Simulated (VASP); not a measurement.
# Y4BiO4 in VASP: reference runs

Aim: a first look at Y4BiO4 with PBE, on the cell as given.

Program: VASP 6.6.1. These are calculated values, not measurements. Logs are shortened: lines on timing, memory, paths and dates and some standing lists are left out, and cuts for length are marked.

## (1) The undisturbed slab

The cell holds a slab with vacuum, 9 atoms: a = 3.871 Å, b = 3.871 Å, c = 23.934 Å, α = 90.00°, β = 90.00°, γ = 90.00°.

## (2) Single point, PBE (the (0 0 1) slab of Y2BiO2, cut from the database cell, not relaxed)

File INCAR:

```
SYSTEM = Y4BiO4
  PREC = Accurate
  ENCUT = 520
  EDIFF = 1E-7
  ISMEAR = -1
  SIGMA = 0.05
  LREAL = .FALSE.
  LASPH = .TRUE.
  NELM = 60
  ALGO = Normal
  ISIF = 2
  LWAVE = .FALSE.
  LCHARG = .FALSE.
  LDIPOL = .TRUE.
  IDIPOL = 3
  DIPOL = 0.5 0.5 0.500
  GGA = PE
  NBANDS = 52
```

File KPOINTS:

```
regular mesh
0
G
  7 7 1
  0 0 0
```

File POSCAR:

```
Y4BiO4
1.0
    3.8712194000      0.0000000000      0.0000000000
    0.0000000000      3.8712194000      0.0000000000
    0.0000000000      0.0000000000     23.9344755692
Y O Bi
4 4 1
Direct
    0.5000000000      0.5000000000      0.3133555184
    0.0000000000      0.0000000000      0.4051965409
    0.0000000000      0.0000000000      0.5948034591
    0.5000000000      0.5000000000      0.6866444816
    0.5000000000      0.0000000000      0.3592760297
    0.0000000000      0.5000000000      0.3592760297
    0.0000000000      0.5000000000      0.6407239703
    0.5000000000      0.0000000000      0.6407239703
    0.5000000000      0.5000000000      0.5000000000
```

Potentials or basis: VASP PAW PBE potentials, release 64 (Y_sv, O, Bi_d).

The run is started by

```bash
cat potpaw_PBE.64/Y_sv/POTCAR potpaw_PBE.64/O/POTCAR potpaw_PBE.64/Bi_d/POTCAR > POTCAR
mpirun -np 1 vasp_std > vasp.out
```

OUTCAR:

```text
SYSTEM = Y4BiO4
   PREC = Accurate
   ENCUT = 520
   EDIFF = 1E-7
   ISMEAR = -1
   LREAL = .FALSE.
   LASPH = .TRUE.
   NELM = 60
   ISIF = 2
   GGA = PE

 ion  position               nearest neighbor table
   1  0.500  0.500  0.313-   5 2.23   6 2.23   5 2.23   6 2.23   2 3.51   2 3.51   2 3.51   2 3.51

   2  0.000  0.000  0.405-   5 2.23   6 2.23   6 2.23   5 2.23   1 3.51   1 3.51   1 3.51   1 3.51
                             9 3.56   9 3.56   9 3.56   9 3.56
   3  0.000  0.000  0.595-   7 2.23   8 2.23   7 2.23   8 2.23   4 3.51   4 3.51   4 3.51   4 3.51
                             9 3.56   9 3.56   9 3.56   9 3.56
   4  0.500  0.500  0.687-   7 2.23   8 2.23   8 2.23   7 2.23   3 3.51   3 3.51   3 3.51   3 3.51

   5  0.500  0.000  0.359-   2 2.23   2 2.23   1 2.23   1 2.23
   6  0.000  0.500  0.359-   2 2.23   2 2.23   1 2.23   1 2.23
   7  0.000  0.500  0.641-   3 2.23   3 2.23   4 2.23   4 2.23
   8  0.500  0.000  0.641-   3 2.23   3 2.23   4 2.23   4 2.23
   9  0.500  0.500  0.500-   2 3.56   3 3.56   2 3.56   3 3.56   2 3.56   3 3.56   2 3.56   3 3.56

  LATTYP: Found a simple tetragonal cell.
 ALAT       =     3.8712194000
 C/A-ratio  =     6.1826709096

  Lattice vectors:

 A1 = (   3.8712194000,   0.0000000000,   0.0000000000)
 A2 = (   0.0000000000,   3.8712194000,   0.0000000000)
 A3 = (   0.0000000000,   0.0000000000,  23.9344755692)

Analysis of symmetry for initial positions (statically):
=====================================================================
 Subroutine PRICEL returns:
 Original cell was already a primitive cell.

 Routine SETGRP: Setting up the symmetry group for a
 simple tetragonal supercell.

 Subroutine GETGRP returns: Found 16 space group operations
 (whereof 16 operations were pure point group operations)
 out of a pool of 16 trial point group operations.

The static configuration has the point symmetry D_4h.

Analysis of symmetry for dynamics (positions and initial velocities):
=====================================================================
 Subroutine PRICEL returns:
 Original cell was already a primitive cell.

 Routine SETGRP: Setting up the symmetry group for a
 simple tetragonal supercell.

 Subroutine GETGRP returns: Found 16 space group operations
 (whereof 16 operations were pure point group operations)
 out of a pool of 16 trial point group operations.

The dynamic configuration has the point symmetry D_4h.

 Subroutine INISYM returns: Found 16 space group operations
 (whereof 16 operations are pure point group operations),
 and found     1 'primitive' translations

----------------------------------------------------------------------------------------

[... 110 lines left out ...]
     AMIX     =   0.40;   BMIX     =  1.00
     AMIX_MAG =   1.60;   BMIX_MAG =  1.00
  volume/ion in A,a.u.               =      39.85       268.95
  Fermi-wavevector in a.u.,A,eV,Ry     =   1.005066  1.899298 13.744016  1.010157
  Thomas-Fermi vector in A             =   2.137721
   LORBIT       =      0    0 simple, 1 ext, 2 COOP (PROOUT), +10 PAW based schemes
   GGA     = PE    functional components
   LHFCALC =     F    Hartree Fock is set to
   AEXX    =    0.0000 exact exchange contribution
   IVDW    =     0    specifies the selected vdW correction
   LEPSILON=     F    determine dielectric tensor
   LRPA    =     F    only Hartree local field effects (RPA)
 non-spin polarized calculation
  energy-cutoff  :      520.00
  volume of cell :      358.69
 maximum number of plane-waves:      9670
 NGX is ok and might be reduce to    30
   NGX = 15   NGY = 15   NGZ = 89

 dipolmoment           0.000000      0.000000     -0.000000 electrons x Angstroem

 number of electron      83.0000018 magnetization

 dipolmoment           0.000000      0.000000      0.000000 electrons x Angstroem

 Free energy of the ion-electron system (eV)
  ---------------------------------------------------
  ext. energy  EPLUGINS =         0.00000000
  ---------------------------------------------------
  free energy    TOTEN  =       -73.12367085 eV

  energy without entropy =      -73.06972419  energy(sigma->0) =      -73.09669752

 E-fermi :   0.6118     XC(G=0):  -5.7705

 val. band max:        0.6041252354   @ k =   0.4286   0.0000   0.0000
 cond. band min:       0.6325384852   @ k =   0.4286   0.0000   0.0000
 fundamental gap:      0.0284132498
 Fermi energy:         0.6117651737

 k-point     1 :       0.0000    0.0000    0.0000
  band No.  band energies     occupation
      1     -43.2031      2.00000
      2     -43.2031      2.00000
      3     -42.5307      2.00000
      4     -42.5302      2.00000
      5     -23.7539      2.00000
      6     -23.7517      2.00000
[... 539 lines left out ...]
     51       2.4617      0.00000
     52       2.7816      0.00000

------------------------ aborting loop because EDIFF is reached ----------------------------------------

 vacuum level on the upper side and lower side of the slab       (xc-potential included)        -0.226        -0.226

  FORCE on cell =-STRESS in cart. coord.  units (eV):
  Direction    XX          YY          ZZ          XY          YZ          ZX
  --------------------------------------------------------------------------------------
  -------------------------------------------------------------------------------------
  Total        2.7386504      2.7386504     -1.0132142      0.0000000      0.0000000      0.0000000
  in kB       12.2328511     12.2328511     -4.5257687      0.0000000      0.0000000      0.0000000
  external PRESSURE =       6.6466445 kB  Pullay stress =       0.0000000 kB

 VOLUME and BASIS-vectors are now :
 -----------------------------------------------------------------------------
  energy-cutoff  :      520.00
  volume of cell :      358.69
      direct lattice vectors                 reciprocal lattice vectors
     3.871219400  0.000000000  0.000000000     0.258316540  0.000000000  0.000000000
     0.000000000  3.871219400  0.000000000     0.000000000  0.258316540  0.000000000
     0.000000000  0.000000000 23.934475569     0.000000000  0.000000000  0.041780736

 POSITION                                       TOTAL-FORCE (eV/Angst)
 -----------------------------------------------------------------------------------
      1.93561      1.93561      7.50000         0.000000      0.000000      0.716535
      0.00000      0.00000      9.69817         0.000000     -0.000000      1.116637
      0.00000      0.00000     14.23631        -0.000000     -0.000000     -1.116637
      1.93561      1.93561     16.43448         0.000000      0.000000     -0.716535
      1.93561      0.00000      8.59908        -0.000000     -0.000000     -0.783815
      0.00000      1.93561      8.59908         0.000000      0.000000     -0.783815
      0.00000      1.93561     15.33539        -0.000000     -0.000000      0.783815
      1.93561      0.00000     15.33539        -0.000000     -0.000000      0.783815
      1.93561      1.93561     11.96724         0.000000     -0.000000     -0.000000
 -----------------------------------------------------------------------------------
    total drift:                                0.000000     -0.000000     -0.000000

  FREE ENERGIE OF THE ION-ELECTRON SYSTEM (eV)
  ---------------------------------------------------
  free  energy   TOTEN  =       -73.1236708506 eV

  energy  without entropy=      -73.0697241927  energy(sigma->0) =      -73.09669752

 vacuum level on the upper side and lower side of the slab         4.460         4.460
```

It took 6.7 min on 1 thread of Intel Xeon Platinum 8259CL at 2.50GHz (Skylake/Cascade Lake), shared host; peak memory 0.51 GiB.

What came out:

* Free energy: -73.1237 eV
* Largest force: 1.117 eV/Å
* Band gap on the k mesh: none (metal or under the smearing width)

Forces on the atoms (eV/Å):
```
Y    0.000  0.000  0.717
Y    0.000  0.000  1.117
Y    0.000  0.000 -1.117
Y    0.000  0.000 -0.717
O    0.000  0.000 -0.784
O    0.000  0.000 -0.784
O    0.000  0.000  0.784
O    0.000  0.000  0.784
Bi   0.000  0.000  0.000
```

Levels at points of the mesh, in eV from the Fermi level:
```csv
k point,band 37,band 38,band 39,band 40,band 41,band 42,band 43,band 44,band 45,band 46
"(0.00, 0.00, 0.00)",-4.17,-4.17,-2.46,-0.93,-0.71,0.74,0.74,1.70,1.99,2.07
```

Caveat: spin-orbit coupling is left out, which moves the levels of the heavy elements; an odd number of electrons without spin polarisation forces a metal; a magnetic or distorted state may lie lower.
